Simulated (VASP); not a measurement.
# ScS (Fm-3m) in VASP: notebook

The runs below take ScS through single point, with PBEsol.

All numbers are computed with VASP 6.6.1; they aren't measurements. Logs are shortened: lines on timing, memory, paths and dates and some standing lists are left out, and cuts for length are marked.

**1. The structure**

Symmetry: Fm-3m, No. 225, cubic system. The conventional cell has a = 5.166 Å, b = 5.166 Å, c = 5.166 Å, α = 90.00°, β = 90.00°, γ = 90.00°. Sc (site symmetry m-3m) has 6 S at 2.58 Å as nearest neighbours. S (site symmetry m-3m) has 6 Sc at 2.58 Å as nearest neighbours.

**2. Single point, PBEsol**

Contents of INCAR:

```
ALGO     = Fast           # electronic algorithm
EDIFF    = 1E-7           # SCF threshold, eV
ENCUT    = 450            # plane-wave cutoff, eV
GGA      = PS             # functional
ISIF     = 2              # what is computed and relaxed
ISMEAR   = 0              # smearing method
LASPH    = T              # aspherical terms in the spheres
LCHARG   = F              # write CHGCAR
LREAL    = F              # projectors in reciprocal space
LWAVE    = F              # write WAVECAR
NBANDS   = 16             # bands
NELM     = 80             # most SCF steps
PREC     = Accurate       # precision mode
SIGMA    = 0.1            # smearing width, eV
```

Contents of KPOINTS:

```
k-points
0
Gamma
  10 10 10
```

Contents of POSCAR:

```
ScS
1.0
    0.0000000000      2.5830000000      2.5830000000
    2.5830000000      0.0000000000      2.5830000000
    2.5830000000      2.5830000000      0.0000000000
Sc S
1 1
Direct
    0.5000000000      0.5000000000      0.5000000000
    0.0000000000      0.0000000000      0.0000000000
```

Potentials or basis: VASP PAW PBE potentials, release 64 (Sc_sv, S).

Run with:

```bash
$ cat potpaw_PBE.64/Sc_sv/POTCAR potpaw_PBE.64/S/POTCAR > POTCAR
$ mpirun -np 1 vasp_std > vasp.out
```

OUTCAR:

```text
EDIFF = 1E-7
   ENCUT = 450
   GGA = PS
   ISIF = 2
   ISMEAR = 0
   LASPH = T
   LREAL = F
   NELM = 80
   PREC = Accurate

 ion  position               nearest neighbor table
   1  0.500  0.500  0.500-   2 2.58   2 2.58   2 2.58   2 2.58   2 2.58   2 2.58
   2  0.000  0.000  0.000-   1 2.58   1 2.58   1 2.58   1 2.58   1 2.58   1 2.58

  LATTYP: Found a face centered cubic cell.
 ALAT       =     5.1660000000

  Lattice vectors:

 A1 = (   0.0000000000,   2.5830000000,   2.5830000000)
 A2 = (   2.5830000000,   0.0000000000,   2.5830000000)
 A3 = (   2.5830000000,   2.5830000000,   0.0000000000)

Analysis of symmetry for initial positions (statically):
=====================================================================
 Subroutine PRICEL returns:
 Original cell was already a primitive cell.

 Routine SETGRP: Setting up the symmetry group for a
 face centered cubic supercell.

 Subroutine GETGRP returns: Found 48 space group operations
 (whereof 48 operations were pure point group operations)
 out of a pool of 48 trial point group operations.

The static configuration has the point symmetry O_h .

Analysis of symmetry for dynamics (positions and initial velocities):
=====================================================================
 Subroutine PRICEL returns:
 Original cell was already a primitive cell.

 Routine SETGRP: Setting up the symmetry group for a
 face centered cubic supercell.

 Subroutine GETGRP returns: Found 48 space group operations
 (whereof 48 operations were pure point group operations)
 out of a pool of 48 trial point group operations.

The dynamic configuration has the point symmetry O_h .

 Subroutine INISYM returns: Found 48 space group operations
 (whereof 48 operations are pure point group operations),
 and found     1 'primitive' translations

----------------------------------------------------------------------------------------

                                     Primitive cell

  volume of cell :      34.4670

  direct lattice vectors                    reciprocal lattice vectors
     0.000000000  2.583000000  2.583000000    -0.193573364  0.193573364  0.193573364
     2.583000000  0.000000000  2.583000000     0.193573364 -0.193573364  0.193573364
     2.583000000  2.583000000  0.000000000     0.193573364  0.193573364 -0.193573364

  length of vectors
     3.652913632  3.652913632  3.652913632     0.335278902  0.335278902  0.335278902

  position of ions in fractional coordinates (direct lattice)
     0.500000000  0.500000000  0.500000000
     0.000000000  0.000000000  0.000000000

  ion indices of the primitive-cell ions
   primitive index   ion index
                 1           1
                 2           2

----------------------------------------------------------------------------------------

 KPOINTS: k-points

Automatic generation of k-mesh.
 Grid dimensions read from file:
 generate k-points for:   10   10   10

 Generating k-lattice:

  Cartesian coordinates                     Fractional coordinates (reciprocal lattice)
    -0.019357336  0.019357336  0.019357336     0.100000000  0.000000000  0.000000000
     0.019357336 -0.019357336  0.019357336     0.000000000  0.100000000  0.000000000
     0.019357336  0.019357336 -0.019357336     0.000000000  0.000000000  0.100000000

  Length of vectors
     0.033527890  0.033527890  0.033527890

  Shift w.r.t. Gamma in fractional coordinates (k-lattice)
     0.000000000  0.000000000  0.000000000

 Subroutine IBZKPT returns following result:
 ===========================================

 Found     47 irreducible k-points:

 Following reciprocal coordinates:
            Coordinates               Weight
  0.000000  0.000000  0.000000      1.000000
  0.100000  0.000000  0.000000      8.000000
  0.200000  0.000000  0.000000      8.000000
  0.300000  0.000000  0.000000      8.000000
  0.400000  0.000000  0.000000      8.000000
  0.500000  0.000000  0.000000      4.000000
[... 16 lines left out ...]
  0.300000  0.300000  0.000000      6.000000
  0.400000  0.300000  0.000000     24.000000
 [... further k-points ...]
   k-points           NKPTS =     47   k-points in BZ     NKDIM =     47   number of bands    NBANDS=     16
   number of dos      NEDOS =    301   number of ions     NIONS =      2
   total plane-waves  NPLWV =  21952
   dimension x,y,z NGX =    28 NGY =   28 NGZ =   28
   dimension x,y,z NGXF=    56 NGYF=   56 NGZF=   56
   ions per type =               1   1
   NGX,Y,Z   is equivalent  to a cutoff of  12.74, 12.74, 12.74 a.u.
   NGXF,Y,Z  is equivalent  to a cutoff of  25.49, 25.49, 25.49 a.u.
 SYSTEM =  unknown system
   PREC   = accura    normal or accurate (medium, high low for compatibility)
   ISTART =      0    job   : 0-new  1-cont  2-samecut
   ICHARG =      2    charge: 1-file 2-atom 10-const
   ISPIN  =      1    spin polarized calculation?
   LNONCOLLINEAR =      F non collinear calculations
   LSORBIT =      F    spin-orbit coupling
   LASPH  =      T    aspherical Exc in radial PAW
   ENCUT  =  450.0 eV  33.07 Ry    5.75 a.u.   6.32  6.32  6.32*2*pi/ulx,y,z
   NELM   =     80;   NELMIN=  2; NELMDL= -5     # of ELM steps
   EDIFF  = 0.1E-06   stopping-criterion for ELM
   LREAL  =      F    real-space projection
   EDIFFG = 0.1E-05   stopping-criterion for IOM
   NSW    =      0    number of steps for IOM
   IBRION =     -1    ionic relax: 0-MD 1-quasi-New 2-CG
   NFREE  =      0    steps in history (QN), initial steepest desc. (CG)
   ISIF   =      2    stress and relaxation
   ISYM   =      2    0-nonsym 1-usesym 2-fastsym
   POTIM  = 0.5000    time-step for ionic-motion
   TEBEG  =    0.0;   TEEND  =   0.0 temperature during run
   PSTRESS=    0.0 pullay stress
   NELECT =      17.0000    total number of electrons
   NUPDOWN=      -1.0000    fix difference up-down
   EMIN   =  10.00;   EMAX   =-10.00  energy-range for DOS
   EFERMI =   0.00;   METHOD = LEGACY
   ISMEAR =     0;   SIGMA  =   0.10  broadening in eV -4-tet -1-fermi 0-gaus
   EFERMI_NEDOS =   21; number of points for ismear=-14 and -15
   IALGO  =     68    algorithm
   IMIX   =      4    mixing-type and parameters
     AMIX     =   0.40;   BMIX     =  1.00
     AMIX_MAG =   1.60;   BMIX_MAG =  1.00
  volume/ion in A,a.u.               =      17.23       116.30
  Fermi-wavevector in a.u.,A,eV,Ry     =   1.293471  2.444306 22.763465  1.673068
  Thomas-Fermi vector in A             =   2.425115
   LORBIT       =      0    0 simple, 1 ext, 2 COOP (PROOUT), +10 PAW based schemes
   GGA     = PS    functional components
   LHFCALC =     F    Hartree Fock is set to
   AEXX    =    0.0000 exact exchange contribution
   IVDW    =     0    specifies the selected vdW correction
   LEPSILON=     F    determine dielectric tensor
   LRPA    =     F    only Hartree local field effects (RPA)
 non-spin polarized calculation
 RMM-DIIS sequential band-by-band and
 Gauss-broadening in eV      SIGMA  =   0.10
  energy-cutoff  :      450.00
  volume of cell :       34.47
 maximum number of plane-waves:       763
 NGX is ok and might be reduce to    28
   NGX = 13   NGY = 13   NGZ = 13

 number of electron      17.0000001 magnetization

 Free energy of the ion-electron system (eV)
  ---------------------------------------------------
  ext. energy  EPLUGINS =         0.00000000
  ---------------------------------------------------
  free energy    TOTEN  =       -14.96629396 eV

  energy without entropy =      -14.96195799  energy(sigma->0) =      -14.96412598

 E-fermi :   7.7100     XC(G=0): -11.0610

 val. band max:        7.6888718761   @ k =  -0.4000   0.3000   0.0000
 cond. band min:       7.7267461040   @ k =  -0.1000   0.1000   0.0000
 fundamental gap:      0.0378742279
 Fermi energy:         7.7100223980

 k-point     1 :       0.0000    0.0000    0.0000
  band No.  band energies     occupation
      1     -42.3812      2.00000
      2     -21.0853      2.00000
      3     -21.0853      2.00000
      4     -21.0853      2.00000
      5      -7.9135      2.00000
      6       4.7225      2.00000
[... 8 lines left out ...]
     15      16.2548      0.00000
     16      18.1222      0.00000

 k-point     2 :       0.1000    0.0000    0.0000
  band No.  band energies     occupation
      1     -42.3795      2.00000
      2     -21.1054      2.00000
      3     -21.0871      2.00000
      4     -21.0871      2.00000
      5      -7.7980      2.00000
      6       4.0226      2.00000
[... 8 lines left out ...]
     15      16.1283      0.00000
     16      18.0777      0.00000

 k-point     3 :       0.2000    0.0000    0.0000
  band No.  band energies     occupation
      1     -42.3750      2.00000
      2     -21.1575      2.00000
      3     -21.0917      2.00000
      4     -21.0917      2.00000
      5      -7.4778      2.00000
      6       2.6888      2.00000
[... 8 lines left out ...]
     15      15.5742      0.00000
     16      17.1019      0.00000

 k-point     4 :       0.3000    0.0000    0.0000
  band No.  band energies     occupation
      1     -42.3695      2.00000
      2     -21.2207      2.00000
      3     -21.0974      2.00000
      4     -21.0974      2.00000
      5      -7.0350      2.00000
      6       1.3957      2.00000
[... 8 lines left out ...]
     15      15.7646      0.00000
     16      15.8548      0.00000

 k-point     5 :       0.4000    0.0000    0.0000
  band No.  band energies     occupation
      1     -42.3650      2.00000
      2     -21.2709      2.00000
      3     -21.1020      2.00000
      4     -21.1020      2.00000
      5      -6.6210      2.00000
      6       0.4492      2.00000
[... 8 lines left out ...]
     15      14.4458      0.00000
     16      14.4458      0.00000

 k-point     6 :       0.5000    0.0000    0.0000
  band No.  band energies     occupation
      1     -42.3632      2.00000
      2     -21.2899      2.00000
      3     -21.1038      2.00000
      4     -21.1038      2.00000
      5      -6.4438      2.00000
      6       0.0927      2.00000
[... 8 lines left out ...]
     15      13.7278      0.00000
     16      13.7278      0.00000
[... 267 lines left out ...]
 k-point    21 :      -0.3000    0.2000    0.0000
  band No.  band energies     occupation
      1     -42.3633      2.00000
      2     -21.2382      2.00000
      3     -21.1492      2.00000
      4     -21.1039      2.00000
      5      -6.6520      2.00000
      6       0.8986      2.00000
[... 8 lines left out ...]
     15      14.7026      0.00000
     16      15.3725      0.00000

 k-point    22 :      -0.2000    0.2000    0.0000
  band No.  band energies     occupation
      1     -42.3675      2.00000
      2     -21.2090      2.00000
      3     -21.1335      2.00000
      4     -21.0953      2.00000
      5      -6.9569      2.00000
      6       1.4321      2.00000
[... 8 lines left out ...]
     15      14.9242      0.00000
     16      16.1480      0.00000

 k-point    23 :       0.3000    0.3000    0.0000
  band No.  band energies     occupation
      1     -42.3656      2.00000
      2     -21.2001      2.00000
      3     -21.1272      2.00000
      4     -21.1272      2.00000
      5      -7.0145      2.00000
      6       1.3990      2.00000
[... 8 lines left out ...]
     15      15.6137      0.00000
     16      17.0296      0.00000

 k-point    24 :       0.4000    0.3000    0.0000
  band No.  band energies     occupation
      1     -42.3621      2.00000
      2     -21.2231      2.00000
      3     -21.1395      2.00000
      4     -21.1339      2.00000
      5      -6.8327      2.00000
      6       1.2197      2.00000
[... 8 lines left out ...]
     15      15.4310      0.00000
     16      17.2865      0.00000

 [... further k-points ...]

------------------------ aborting loop because EDIFF is reached ----------------------------------------

  FORCE on cell =-STRESS in cart. coord.  units (eV):
  Direction    XX          YY          ZZ          XY          YZ          ZX
  --------------------------------------------------------------------------------------
  -------------------------------------------------------------------------------------
  Total       -0.1897067     -0.1897067     -0.1897067      0.0000000      0.0000000     -0.0000000
  in kB       -8.8184069     -8.8184069     -8.8184069      0.0000000      0.0000000     -0.0000000
  external PRESSURE =      -8.8184069 kB  Pullay stress =       0.0000000 kB

 VOLUME and BASIS-vectors are now :
 -----------------------------------------------------------------------------
  energy-cutoff  :      450.00
  volume of cell :       34.47
      direct lattice vectors                 reciprocal lattice vectors
     0.000000000  2.583000000  2.583000000    -0.193573364  0.193573364  0.193573364
     2.583000000  0.000000000  2.583000000     0.193573364 -0.193573364  0.193573364
     2.583000000  2.583000000  0.000000000     0.193573364  0.193573364 -0.193573364

 POSITION                                       TOTAL-FORCE (eV/Angst)
 -----------------------------------------------------------------------------------
      2.58300      2.58300      2.58300        -0.000000      0.000000     -0.000000
      0.00000      0.00000      0.00000         0.000000     -0.000000      0.000000
 -----------------------------------------------------------------------------------
    total drift:                                0.000000      0.000000      0.000000

  FREE ENERGIE OF THE ION-ELECTRON SYSTEM (eV)
  ---------------------------------------------------
  free  energy   TOTEN  =       -14.9662939641 eV

  energy  without entropy=      -14.9619579890  energy(sigma->0) =      -14.96412598
```

It took 51 s on 1 thread of Intel Xeon Platinum 8375C at 2.90GHz (Ice Lake), shared host; peak memory 0.16 GiB.

Results:

- Free energy: -14.9663 eV
- Pressure: -0.9 GPa
- Band gap on the k mesh: none (metal or under the smearing width)

Caveat: the PAW data sets were made with another functional, which shifts forces and pressure a little.

**3. Single point, PBEsol**

INCAR, as its differences from that of step 2:

```diff
@@ -2,3 +2,3 @@
 EDIFF    = 1E-7           # SCF threshold, eV
-ENCUT    = 450            # plane-wave cutoff, eV
+ENCUT    = 520            # plane-wave cutoff, eV
 GGA      = PS             # functional
```

KPOINTS is that of step 2.

POSCAR is that of step 2.

Potentials or basis: VASP PAW PBE potentials, release 64 (Sc_sv, S).

Run with:

```bash
$ cat potpaw_PBE.64/Sc_sv/POTCAR potpaw_PBE.64/S/POTCAR > POTCAR
$ mpirun -np 1 vasp_std > vasp.out
```

Run time: 64 s. Hardware: 1 thread of Intel Xeon Platinum 8375C at 2.90GHz (Ice Lake), shared host; peak memory 0.16 GiB.

The run converged. Its results:

```yaml
Free_energy: -14.9670 eV
Pressure: -0.9 GPa
Band_gap_on_the_k_mesh: none (metal or under the smearing width)
```

Levels at points of the mesh, in eV from the Fermi level:
| k point | band 6 | band 7 | band 8 | band 9 | band 10 | band 11 | band 12 | band 13 |
| --- | --- | --- | --- | --- | --- | --- | --- | --- |
| (0.00, 0.00, 0.00) | -2.99 | -2.99 | -2.99 | -0.38 | -0.38 | -0.38 | 0.14 | 0.14 |
| (0.50, 0.00, 0.00) | -7.62 | -5.06 | -5.06 | 1.75 | 1.75 | 2.01 | 2.27 | 4.64 |
| (0.50, 0.50, 0.00) | -6.45 | -4.25 | -4.25 | -2.31 | 1.02 | 2.30 | 2.30 | 2.70 |

Caveat: the PAW data sets were made with another functional, which shifts forces and pressure a little.

**4. Single point, PBEsol**

INCAR, as its differences from that of step 3:

```diff
@@ -2,3 +2,3 @@
 EDIFF    = 1E-7           # SCF threshold, eV
-ENCUT    = 520            # plane-wave cutoff, eV
+ENCUT    = 600            # plane-wave cutoff, eV
 GGA      = PS             # functional
```

KPOINTS is that of step 3.

POSCAR is that of step 3.

Run with:

```bash
$ cat potpaw_PBE.64/Sc_sv/POTCAR potpaw_PBE.64/S/POTCAR > POTCAR
$ mpirun -np 1 vasp_std > vasp.out
```

Run time: 61 s. Hardware: 1 thread of Intel Xeon Platinum 8375C at 2.90GHz (Ice Lake), shared host; peak memory 0.18 GiB.

The run converged. Its results:

```
Free energy            : -14.9678 eV
Pressure               : -0.8 GPa
Band gap on the k mesh : none (metal or under the smearing width)
```

Levels at points of the mesh, in eV from the Fermi level:
| k point | band 7 | band 8 | band 9 | band 10 | band 11 | band 12 |
| --- | --- | --- | --- | --- | --- | --- |
| (0.00, 0.00, 0.00) | -2.99 | -2.99 | -0.38 | -0.38 | -0.38 | 0.14 |
| (0.50, 0.00, 0.00) | -5.06 | -5.06 | 1.75 | 1.75 | 2.01 | 2.27 |
| (0.50, 0.50, 0.00) | -4.25 | -4.25 | -2.31 | 1.02 | 2.30 | 2.30 |

Caveat: the PAW data sets were made with another functional, which shifts forces and pressure a little.

**5. Single point, PBEsol**

INCAR, as its differences from that of step 4:

```diff
@@ -2,3 +2,3 @@
 EDIFF    = 1E-7           # SCF threshold, eV
-ENCUT    = 600            # plane-wave cutoff, eV
+ENCUT    = 700            # plane-wave cutoff, eV
 GGA      = PS             # functional
```

KPOINTS is that of step 4.

POSCAR is that of step 4.

Run with:

```bash
$ cat potpaw_PBE.64/Sc_sv/POTCAR potpaw_PBE.64/S/POTCAR > POTCAR
$ mpirun -np 1 vasp_std > vasp.out
```

It took 64 s on 1 thread of Intel Xeon Platinum 8375C at 2.90GHz (Ice Lake), shared host; peak memory 0.2 GiB.

It converged, with:

| Property | Result |
| --- | --- |
| Free energy | -14.9679 eV |
| Pressure | -0.8 GPa |
| Band gap on the k mesh | none (metal or under the smearing width) |

Levels at points of the mesh, in eV from the Fermi level:
```csv
k point,band 6,band 7,band 8,band 9,band 10,band 11,band 12,band 13
"(0.00, 0.00, 0.00)",-2.99,-2.99,-2.99,-0.38,-0.38,-0.38,0.14,0.14
"(0.50, 0.00, 0.00)",-7.62,-5.06,-5.06,1.75,1.75,2.01,2.27,4.64
"(0.50, 0.50, 0.00)",-6.45,-4.25,-4.25,-2.31,1.02,2.30,2.30,2.70
```

Caveat: the PAW data sets were made with another functional, which shifts forces and pressure a little.

**6. Overview**

```csv
cutoff (eV),gap on the mesh (eV),pressure (GPa)
450,none,-0.9
520,none,-0.9
600,none,-0.8
700,none,-0.8
```

Alike in all rows: task single point; level PBEsol; potentials or basis VASP PAW PBE potentials, release 64 (Sc_sv, S); no spin polarisation; cell as given; k mesh 10 × 10 × 10; smearing gaussian 0.1 eV.

Every run on the cell as given and a fine mesh finds a metal.

Caveats: the PAW data sets were made with another functional, which shifts forces and pressure a little.

Total energies depend on the potentials used, so only differences within one code and one set of settings carry meaning.
